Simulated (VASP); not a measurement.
# MnIr3 (P6_3/mmc) in VASP: notebook, part 2 of 2

VASP 6.6.1. The steps go on from the part before.

### 3 Single point, PBEsol, collinear spin

This run uses another cell than the first one, of 13.33 Å³/atom.

File INCAR:

```
SYSTEM = MnIr3
  PREC = Accurate
  ENCUT = 520
  EDIFF = 1E-6
  ISMEAR = 0
  SIGMA = 0.1
  LREAL = .FALSE.
  LASPH = .TRUE.
  NELM = 150
  ALGO = Normal
  ISIF = 2
  LWAVE = .FALSE.
  LCHARG = .FALSE.
  ISPIN = 2
  MAGMOM = 2.46 2.46 -0.15 -0.15 -0.15 -0.15 -0.15 -0.15
  LORBIT = 11
  LMAXMIX = 4
  GGA = PS
  NBANDS = 54
```

File KPOINTS:

```
Automatic mesh
0
G
  6 6 6
  0 0 0
```

File POSCAR:

```
MnIr3
1.0
    5.3661575530      0.0000000000      0.0000000000
   -2.6830787765      4.6472287616      0.0000000000
    0.0000000000      0.0000000000      4.2770609401
Mn Ir
2 6
Direct
    0.3333333333      0.6666666667      0.7500000000
    0.6666666667      0.3333333333      0.2500000000
    0.1690688652      0.3381377305      0.2500000000
    0.6618622695      0.8309311348      0.2500000000
    0.1690688652      0.8309311348      0.2500000000
    0.8309311348      0.6618622695      0.7500000000
    0.3381377305      0.1690688652      0.7500000000
    0.8309311348      0.1690688652      0.7500000000
```

Potentials or basis: VASP PAW PBE potentials, release 64 (Mn_pv, Ir).

The run is started by

```
$ cat potpaw_PBE.64/Mn_pv/POTCAR potpaw_PBE.64/Ir/POTCAR > POTCAR
$ mpirun -np 1 vasp_std > vasp.out
```

OUTCAR:

```text
SYSTEM = MnIr3
   PREC = Accurate
   ENCUT = 520
   EDIFF = 1E-6
   ISMEAR = 0
   LREAL = .FALSE.
   LASPH = .TRUE.
   NELM = 150
   ISIF = 2
   ISPIN = 2
   LORBIT = 11
   GGA = PS

 ion  position               nearest neighbor table
   1  0.333  0.667  0.750-   3 2.63   3 2.63   5 2.63   5 2.63   4 2.63   4 2.63   7 2.68   6 2.68
                             8 2.68   8 2.68   7 2.68   6 2.68
   2  0.667  0.333  0.250-   6 2.63   6 2.63   8 2.63   8 2.63   7 2.63   7 2.63   4 2.68   3 2.68
                             5 2.68   5 2.68   4 2.68   3 2.68
   3  0.169  0.338  0.250-   1 2.63   1 2.63   5 2.64   4 2.64   8 2.65   8 2.65   7 2.65   7 2.65
                             2 2.68   2 2.68   5 2.72   4 2.72
   4  0.662  0.831  0.250-   1 2.63   1 2.63   3 2.64   5 2.64   8 2.65   8 2.65   6 2.65   6 2.65
                             2 2.68   2 2.68   3 2.72   5 2.72
   5  0.169  0.831  0.250-   1 2.63   1 2.63   3 2.64   4 2.64   7 2.65   7 2.65   6 2.65   6 2.65
                             2 2.68   2 2.68   3 2.72   4 2.72
   6  0.831  0.662  0.750-   2 2.63   2 2.63   8 2.64   7 2.64   5 2.65   5 2.65   4 2.65   4 2.65
                             1 2.68   1 2.68   8 2.72   7 2.72
   7  0.338  0.169  0.750-   2 2.63   2 2.63   6 2.64   8 2.64   5 2.65   5 2.65   3 2.65   3 2.65
                             1 2.68   1 2.68   6 2.72   8 2.72
   8  0.831  0.169  0.750-   2 2.63   2 2.63   6 2.64   7 2.64   4 2.65   4 2.65   3 2.65   3 2.65
                             1 2.68   1 2.68   6 2.72   7 2.72

  LATTYP: Found a hexagonal cell.
 ALAT       =     5.3661575530
 C/A-ratio  =     0.7970434893

  Lattice vectors:

 A1 = (   5.3661575530,   0.0000000000,   0.0000000000)
 A2 = (  -2.6830787765,   4.6472287616,   0.0000000000)
 A3 = (   0.0000000000,   0.0000000000,   4.2770609401)

Analysis of symmetry for initial positions (statically):
=====================================================================
 Subroutine PRICEL returns:
 Original cell was already a primitive cell.

 Routine SETGRP: Setting up the symmetry group for a
 hexagonal supercell.

 Subroutine GETGRP returns: Found 24 space group operations
 (whereof 12 operations were pure point group operations)
 out of a pool of 24 trial point group operations.

[... 1531 lines left out ...]
      5     -36.8133      1.00000
      6     -36.8133      1.00000
[... 1309 lines left out ...]
     51      13.9359      0.00000
     52      13.9359      0.00000

 [... further k-points ...]

 [bands above 52 left out]

------------------------ aborting loop because EDIFF is reached ----------------------------------------

  FORCE on cell =-STRESS in cart. coord.  units (eV):
  Direction    XX          YY          ZZ          XY          YZ          ZX
  --------------------------------------------------------------------------------------
  -------------------------------------------------------------------------------------
  Total        0.5384151      0.5384151      0.6208357      0.0000000     -0.0000000      0.0000000
  in kB        8.0876969      8.0876969      9.3257623      0.0000000     -0.0000000      0.0000000
  external PRESSURE =       8.5003853 kB  Pullay stress =       0.0000000 kB

 VOLUME and BASIS-vectors are now :
 -----------------------------------------------------------------------------
  energy-cutoff  :      520.00
  volume of cell :      106.66
      direct lattice vectors                 reciprocal lattice vectors
     5.366157553  0.000000000  0.000000000     0.186353082  0.107591002  0.000000000
    -2.683078776  4.647228762  0.000000000     0.000000000  0.215182004  0.000000000
     0.000000000  0.000000000  4.277060940     0.000000000  0.000000000  0.233805413

 POSITION                                       TOTAL-FORCE (eV/Angst)
 -----------------------------------------------------------------------------------
     -0.00000      3.09815      3.20780         0.000000      0.000000      0.000000
      2.68308      1.54908      1.06927        -0.000000      0.000000      0.000000
     -0.00000      1.57140      1.06927        -0.000000      0.009099      0.000000
      1.32220      3.86153      1.06927        -0.007880     -0.004550      0.000000
     -1.32220      3.86153      1.06927         0.007880     -0.004550     -0.000000
      2.68308      3.07583      3.20780         0.000000     -0.009099     -0.000000
      1.36088      0.78570      3.20780         0.007880      0.004550     -0.000000
      4.00528      0.78570      3.20780        -0.007880      0.004550      0.000000
 -----------------------------------------------------------------------------------
    total drift:                               -0.000000      0.000000      0.000000

  FREE ENERGIE OF THE ION-ELECTRON SYSTEM (eV)
  ---------------------------------------------------
  free  energy   TOTEN  =       -79.4981368487 eV

  energy  without entropy=      -79.4587631694  energy(sigma->0) =      -79.47845001

 total charge

# of ion       s       p       d       tot
------------------------------------------
    1        0.342   6.355   5.085  11.782
    2        0.342   6.355   5.085  11.782
    3        0.709   0.782   6.993   8.485
    4        0.709   0.782   6.993   8.485
    5        0.709   0.782   6.993   8.485
    6        0.709   0.782   6.993   8.485
    7        0.709   0.782   6.993   8.485
    8        0.709   0.782   6.993   8.485
--------------------------------------------------
tot          4.939  17.404  52.131  74.474

 magnetization (x)

# of ion       s       p       d       tot
------------------------------------------
    1        0.010   0.018   1.897   1.925
    2        0.010   0.018   1.897   1.925
    3       -0.011  -0.024  -0.074  -0.109
    4       -0.011  -0.024  -0.074  -0.109
    5       -0.011  -0.024  -0.074  -0.109
    6       -0.011  -0.024  -0.074  -0.109
    7       -0.011  -0.024  -0.074  -0.109
    8       -0.011  -0.024  -0.074  -0.109
--------------------------------------------------
tot         -0.047  -0.109   3.351   3.194
```

stdout:

```text
POSCAR found type information on POSCAR MnIr
 POSCAR found :  2 types and       8 ions
 scaLAPACK will be used
 -----------------------------------------------------------------------------
|                                                                             |
|                                                                             |
|     You enforced a specific xc type in the INCAR file but a different       |
|     I HOPE YOU KNOW WHAT YOU ARE DOING!                                     |
|                                                                             |
 -----------------------------------------------------------------------------

 LDA part: xc-table for (Slater+PW92), standard interpolation
 POSCAR, INCAR and KPOINTS ok, starting setup
 FFT: planning ... GRIDC
 FFT: planning ... GRID_SOFT
 FFT: planning ... GRID
 WAVECAR not read
 entering main loop
```

Run time: 13 min. Hardware: 1 thread of Intel Xeon 8259CL, shared host; peak memory 0.4 GiB.

What came out:

```yaml
Free_energy: -79.4981 eV
Pressure: 0.9 GPa
Largest_force: 0.009 eV/Å
Net_moment: 3.28 μB per cell
Site_moments: Mn +1.93; Ir -0.11 μB
Valence_electrons_inside_the_program's_atomic_spheres: Mn 11.78; Ir 8.48
```

Forces on the atoms (eV/Å):
```
Mn   0.000  0.000  0.000
Mn   0.000  0.000  0.000
Ir   0.000  0.009  0.000
Ir  -0.008 -0.005  0.000
Ir   0.008 -0.005  0.000
Ir   0.000 -0.009  0.000
Ir   0.008  0.005  0.000
Ir  -0.008  0.005  0.000
```

Stress tensor (GPa, compression positive):
```
0.81 0.00 0.00
0.00 0.81 0.00
0.00 0.00 0.93
```

Levels at points of the mesh, in eV from the Fermi level:
Spin up:
| k point | band 40 | band 41 | band 42 | band 43 | band 44 | band 45 |
| --- | --- | --- | --- | --- | --- | --- |
| (0.00, 0.00, 0.00) | 0.30 | 0.30 | 0.56 | 0.56 | 0.69 | 0.69 |
| (0.50, 0.00, 0.00) | -1.10 | -0.96 | -0.59 | 0.19 | 0.42 | 0.52 |
| (0.00, 0.00, 0.50) | -0.37 | -0.37 | -0.37 | 0.48 | 0.48 | 0.48 |
| (0.50, 0.00, 0.50) | -0.56 | -0.17 | -0.17 | 0.22 | 0.22 | 0.46 |
Spin down:
```csv
k point,band 35,band 36,band 37,band 38,band 39,band 40,band 41,band 42
"(0.00, 0.00, 0.00)",-1.61,-1.01,-0.41,1.00,1.02,1.02,1.38,1.38
"(0.50, 0.00, 0.00)",-1.36,-1.28,-0.90,-0.68,-0.14,0.00,0.19,0.33
"(0.00, 0.00, 0.50)",-0.62,-0.62,0.00,0.00,0.52,0.52,0.52,0.52
"(0.50, 0.00, 0.50)",-1.17,-1.17,-1.03,-1.03,0.15,0.15,0.64,0.64
```

Caveat: the PAW data sets were made with another functional, which shifts forces and pressure a little; spin-orbit coupling is left out, which moves the levels of the heavy elements.

### 4 Single point, LDA, collinear spin (strained)

File INCAR:

```
SYSTEM = MnIr3
PREC = Accurate
ENCUT = 520
EDIFF = 1E-7
ISMEAR = 0
SIGMA = 0.1
LREAL = .False.
LASPH = .True.
NELM = 150
ALGO = Normal
ISIF = 2
LWAVE = .False.
LCHARG = .False.
ISPIN = 2
MAGMOM = 2.5 2.5 -0.15 -0.15 -0.15 -0.15 -0.15 -0.15
LORBIT = 11
LMAXMIX = 4
NBANDS = 54
```

File KPOINTS:

```
Automatic mesh
0
Gamma
  6 6 8
  0 0 0
```

File POSCAR:

```
MnIr3
1.0
    5.5750586980      0.0000000000      0.0000000000
   -2.7875293490      4.8281424601      0.0000000000
    0.0000000000      0.0000000000      4.3466592577
Mn Ir
2 6
Direct
    0.3333333333      0.6666666667      0.7500000000
    0.6666666667      0.3333333333      0.2500000000
    0.1498943093      0.2997886186      0.2500000000
    0.7002113814      0.8501056907      0.2500000000
    0.1498943093      0.8501056907      0.2500000000
    0.8501056907      0.7002113814      0.7500000000
    0.2997886186      0.1498943093      0.7500000000
    0.8501056907      0.1498943093      0.7500000000
```

Potentials or basis: VASP PAW LDA potentials, release 64 (Mn_pv, Ir).

The run is started by

```
$ cat potpaw_LDA.64/Mn_pv/POTCAR potpaw_LDA.64/Ir/POTCAR > POTCAR
$ mpirun -np 1 vasp_std > vasp.out
```

It took 8.5 min on 1 thread of Oxide Virtual Turin-like, shared host; peak memory 0.39 GiB.

The run converged. Its results:

```yaml
Free_energy: -79.3033 eV
Pressure: -15.8 GPa
Largest_force: 4.573 eV/Å
Band_gap_on_the_k_mesh: zero (filled and empty bands overlap)
Net_moment: 0.00 μB per cell
Valence_electrons_inside_the_program's_atomic_spheres: Mn 11.57; Ir 8.44
```

Forces in eV/Å, atoms in the order of the input:
```
Mn   0.000  0.000  0.000
Mn   0.000  0.000  0.000
Ir   0.000  4.573  0.000
Ir  -3.960 -2.286  0.000
Ir   3.960 -2.286  0.000
Ir   0.000 -4.573  0.000
Ir   3.960  2.286  0.000
Ir  -3.960  2.286  0.000
```

Stress tensor (GPa, compression positive):
```
-18.11   0.00   0.00
  0.00 -18.11   0.00
  0.00   0.00 -11.05
```

Levels at points of the mesh, in eV from the Fermi level:
Spin up:
```tsv
k point	band 36	band 37	band 38	band 39	band 40	band 41	band 42	band 43	band 44	band 45
(0.00, 0.00, 0.00)	-1.26	0.10	0.43	0.43	0.57	0.57	0.69	0.84	0.84	0.89
(0.50, 0.00, 0.00)	-1.30	-1.20	-1.05	-0.57	-0.52	-0.16	0.14	0.42	0.62	0.70
(0.00, 0.00, 0.50)	-0.54	-0.31	-0.31	0.20	0.20	0.20	0.20	0.74	0.74	0.74
(0.50, 0.00, 0.50)	-1.31	-1.19	-1.19	-0.15	-0.15	0.27	0.27	0.44	0.44	0.76
```
Spin down:
```csv
k point,band 38,band 39,band 40,band 41,band 42,band 43
"(0.00, 0.00, 0.00)",0.43,0.43,0.57,0.57,0.69,0.84
"(0.50, 0.00, 0.00)",-1.05,-0.57,-0.52,-0.16,0.14,0.42
"(0.00, 0.00, 0.50)",-0.31,0.20,0.20,0.20,0.20,0.74
"(0.50, 0.00, 0.50)",-1.19,-0.15,-0.15,0.27,0.27,0.44
```

Caveat: the cell differs from its parent crystal (strained); the stress differs along the axes, from -18 to -11 GPa; the moments typed at the start vanished in this run; spin-orbit coupling is left out, which moves the levels of the heavy elements; forces of over 1 eV/Å act on the atoms, so gaps and moduli don't describe the material at rest.
